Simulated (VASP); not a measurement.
# GaAs (Imm2) in VASP: a series of runs

One crystal, GaAs, is run at these levels: PBEsol; tasks: single point.

All numbers are computed with VASP 6.6.1; they aren't measurements. Logs are shortened: lines on timing, memory, paths and dates and some standing lists are left out, and cuts for length are marked.

**1. The crystal as given**

It takes space group Imm2 (No. 44, orthorhombic). The conventional cell has a = 4.956 Å, b = 5.263 Å, c = 2.970 Å, α = 90.00°, β = 90.00°, γ = 90.00°. As (site symmetry mm2) has 4 Ga at 2.67 to 2.69 Å and 2 As at 2.97 Å as nearest neighbours. Ga (site symmetry mm2) is surrounded by 4 As at 2.67 to 2.69 Å and 2 Ga at 2.97 Å.

Measurements of this composition are mostly on another form, of space group No. 216.

**2. Single point, PBEsol, spin-orbit coupling, no magnetisation**

The input, INCAR:

```
PREC = Accurate
ENCUT = 400
EDIFF = 1E-7
ISMEAR = 0
SIGMA = 0.02
LREAL = F
LASPH = T
NELM = 100
ALGO = Normal
ISIF = 2
LWAVE = F
LCHARG = F
MAGMOM = 0 0 0 0 0 0
LORBIT = 11
LSORBIT = T
GGA_COMPAT = F
GGA = PS
NBANDS = 34
```

The input, KPOINTS:

```
regular mesh
0
Gamma
  5 5 5
```

The input, POSCAR:

```
GaAs
1.0
   -2.4780500000      2.6317040000      1.4848330000
    2.4780500000     -2.6317040000      1.4848330000
    2.4780500000      2.6317040000     -1.4848330000
As Ga
1 1
Direct
    0.9524160000      0.9524160000      0.0000000000
    0.6020630000      0.1020630000      0.5000000000
```

Potentials or basis: VASP PAW PBE potentials, release 64 (As, Ga_d).

Launch:

```bash
> cat potpaw_PBE.64/As/POTCAR potpaw_PBE.64/Ga_d/POTCAR > POTCAR
> mpirun -np 1 vasp_ncl > vasp.out
```

OUTCAR:

```text
PREC = Accurate
   ENCUT = 400
   EDIFF = 1E-7
   ISMEAR = 0
   LREAL = F
   LASPH = T
   NELM = 100
   ISIF = 2
   LORBIT = 11
   LSORBIT = T
   GGA = PS

 Found     45 irreducible k-points:

 Following reciprocal coordinates:
            Coordinates               Weight
  0.000000  0.000000  0.000000      1.000000
  0.200000  0.000000  0.000000      2.000000
 -0.200000  0.000000  0.000000      2.000000
  0.400000  0.000000  0.000000      2.000000
 -0.400000  0.000000  0.000000      2.000000
 -0.000000  0.200000  0.000000      2.000000
   k-points           NKPTS =     45   k-points in BZ     NKDIM =     45   number of bands    NBANDS=     34
   number of dos      NEDOS =    301   number of ions     NIONS =      2
   total plane-waves  NPLWV =  21952
   dimension x,y,z NGX =    28 NGY =   28 NGZ =   28
   dimension x,y,z NGXF=    56 NGYF=   56 NGZF=   56
   ions per type =               1   1
   NGX,Y,Z   is equivalent  to a cutoff of  11.91, 11.91, 11.91 a.u.
   NGXF,Y,Z  is equivalent  to a cutoff of  23.82, 23.82, 23.82 a.u.
 SYSTEM =  unknown system
   PREC   = accura    normal or accurate (medium, high low for compatibility)
   ISTART =      0    job   : 0-new  1-cont  2-samecut
   ICHARG =      2    charge: 1-file 2-atom 10-const
   ISPIN  =      1    spin polarized calculation?
   LNONCOLLINEAR =      T non collinear calculations
   LSORBIT =      T    spin-orbit coupling
   LASPH  =      T    aspherical Exc in radial PAW
   ENCUT  =  400.0 eV  29.40 Ry    5.42 a.u.   6.37  6.37  6.37*2*pi/ulx,y,z
   NELM   =    100;   NELMIN=  2; NELMDL= -5     # of ELM steps
   EDIFF  = 0.1E-06   stopping-criterion for ELM
   LREAL  =      F    real-space projection
   EDIFFG = 0.1E-05   stopping-criterion for IOM
   NSW    =      0    number of steps for IOM
   IBRION =     -1    ionic relax: 0-MD 1-quasi-New 2-CG
   NFREE  =      0    steps in history (QN), initial steepest desc. (CG)
   ISIF   =      2    stress and relaxation
   ISYM   =      2    0-nonsym 1-usesym 2-fastsym
   POTIM  = 0.5000    time-step for ionic-motion
   TEBEG  =    0.0;   TEEND  =   0.0 temperature during run
   PSTRESS=    0.0 pullay stress
   NELECT =      18.0000    total number of electrons
   NUPDOWN=      -1.0000    fix difference up-down
   EMIN   =  10.00;   EMAX   =-10.00  energy-range for DOS
   EFERMI =   0.00;   METHOD = LEGACY
   ISMEAR =     0;   SIGMA  =   0.02  broadening in eV -4-tet -1-fermi 0-gaus
   EFERMI_NEDOS =   21; number of points for ismear=-14 and -15
   IALGO  =     38    algorithm
   IMIX   =      4    mixing-type and parameters
     AMIX     =   0.40;   BMIX     =  1.00
[... 252 lines left out ...]
  external PRESSURE =     -36.3027729 kB  Pullay stress =       0.0000000 kB

 VOLUME and BASIS-vectors are now :
 -----------------------------------------------------------------------------
  energy-cutoff  :      400.00
  volume of cell :       38.73
      direct lattice vectors                 reciprocal lattice vectors
    -2.478050000  2.631704000  1.484833000     0.000000000  0.189990972  0.336738206
     2.478050000 -2.631704000  1.484833000     0.201771554  0.000000000  0.336738206
     2.478050000  2.631704000 -1.484833000     0.201771554  0.189990972  0.000000000

 POSITION                                       TOTAL-FORCE (eV/Angst)
 -----------------------------------------------------------------------------------
      0.00000      0.00000      2.82836        -0.000000     -0.000000     -0.022649
      0.00000      2.63170      0.30309         0.000000      0.000000      0.022649
 -----------------------------------------------------------------------------------
    total drift:                                0.000000      0.000000      0.000473

  FREE ENERGIE OF THE ION-ELECTRON SYSTEM (eV)
  ---------------------------------------------------
  free  energy   TOTEN  =        -8.3448823702 eV

  energy  without entropy=       -8.3442962284  energy(sigma->0) =       -8.34458930

 Spin-Orbit-Coupling matrix elements

 Ion:    1  E_soc:     -0.0280065
 l=   1
     0.0000000    -0.0046316    -0.0046379
    -0.0046316     0.0000000    -0.0047165
    -0.0046379    -0.0047165     0.0000000
 l=   2
     0.0000000    -0.0000010     0.0000000    -0.0000020    -0.0000031
    -0.0000010     0.0000000    -0.0000042    -0.0000009     0.0000003
     0.0000000    -0.0000042     0.0000000    -0.0000044     0.0000000
    -0.0000020    -0.0000009    -0.0000044     0.0000000    -0.0000019
    -0.0000031     0.0000003     0.0000000    -0.0000019     0.0000000
 l=   3
     0.0000000     0.0000000     0.0000000     0.0000000     0.0000000     0.0000000     0.0000000
     0.0000000     0.0000000     0.0000000     0.0000000     0.0000000     0.0000000     0.0000000
     0.0000000     0.0000000     0.0000000     0.0000000     0.0000000     0.0000000     0.0000000
     0.0000000     0.0000000     0.0000000     0.0000000     0.0000000     0.0000000     0.0000000
     0.0000000     0.0000000     0.0000000     0.0000000     0.0000000     0.0000000     0.0000000
     0.0000000     0.0000000     0.0000000     0.0000000     0.0000000     0.0000000     0.0000000
     0.0000000     0.0000000     0.0000000     0.0000000     0.0000000     0.0000000     0.0000000

 Ion:    2  E_soc:     -0.0107387
 l=   1
     0.0000000    -0.0010133    -0.0010144
    -0.0010133     0.0000000    -0.0008952
    -0.0010144    -0.0008952     0.0000000
 l=   2
     0.0000000    -0.0001695     0.0000000    -0.0001640    -0.0006432
    -0.0001695     0.0000000    -0.0004876    -0.0001652    -0.0001579
     0.0000000    -0.0004876     0.0000000    -0.0004922     0.0000000
    -0.0001640    -0.0001652    -0.0004922     0.0000000    -0.0001670
    -0.0006432    -0.0001579     0.0000000    -0.0001670     0.0000000
 l=   3
     0.0000000     0.0000000     0.0000000     0.0000000     0.0000000     0.0000000     0.0000000
     0.0000000     0.0000000     0.0000000     0.0000000     0.0000000     0.0000000     0.0000000
     0.0000000     0.0000000     0.0000000     0.0000000     0.0000000     0.0000000     0.0000000
     0.0000000     0.0000000     0.0000000     0.0000000     0.0000000     0.0000000     0.0000000
     0.0000000     0.0000000     0.0000000     0.0000000     0.0000000     0.0000000     0.0000000
     0.0000000     0.0000000     0.0000000     0.0000000     0.0000000     0.0000000     0.0000000
     0.0000000     0.0000000     0.0000000     0.0000000     0.0000000     0.0000000     0.0000000

 total charge

# of ion       s       p       d       tot
------------------------------------------
    1        1.279   1.367   0.040   2.686
    2        0.980   0.574   9.976  11.529
--------------------------------------------------
tot          2.258   1.941  10.016  14.216

 magnetization (x)

# of ion       s       p       d       tot
------------------------------------------
    1        0.000  -0.000   0.000  -0.000
    2       -0.000   0.000   0.000  -0.000
--------------------------------------------------
tot         -0.000  -0.000   0.000  -0.000

 magnetization (y)

# of ion       s       p       d       tot
------------------------------------------
    1        0.000   0.000   0.000   0.000
    2        0.000   0.000   0.000   0.000
--------------------------------------------------
tot          0.000   0.000   0.000   0.000

 magnetization (z)

# of ion       s       p       d       tot
------------------------------------------
    1        0.000  -0.000   0.000  -0.000
    2        0.000   0.000   0.000   0.000
--------------------------------------------------
tot          0.000  -0.000   0.000  -0.000
```

Wall time 52 s (1 thread of Intel Xeon 6975P-C (Granite Rapids), shared host); peak memory 0.27 GiB.

The run converged, but some of its settings lie outside the range that counts as converged, so its numbers aren't taken as properties of the crystal.

Results:

- Free energy: -8.3449 eV
- Pressure: -3.6 GPa
- Largest force: 0.023 eV/Å
- Valence electrons inside the program's atomic spheres: As 2.69; Ga 11.53

Caveat: the k mesh is coarse (spacing up to 0.49 Å⁻¹), so the values aren't converged; the PAW data sets were made with another functional, which shifts forces and pressure a little.

(Continued in part 2 of 2.)
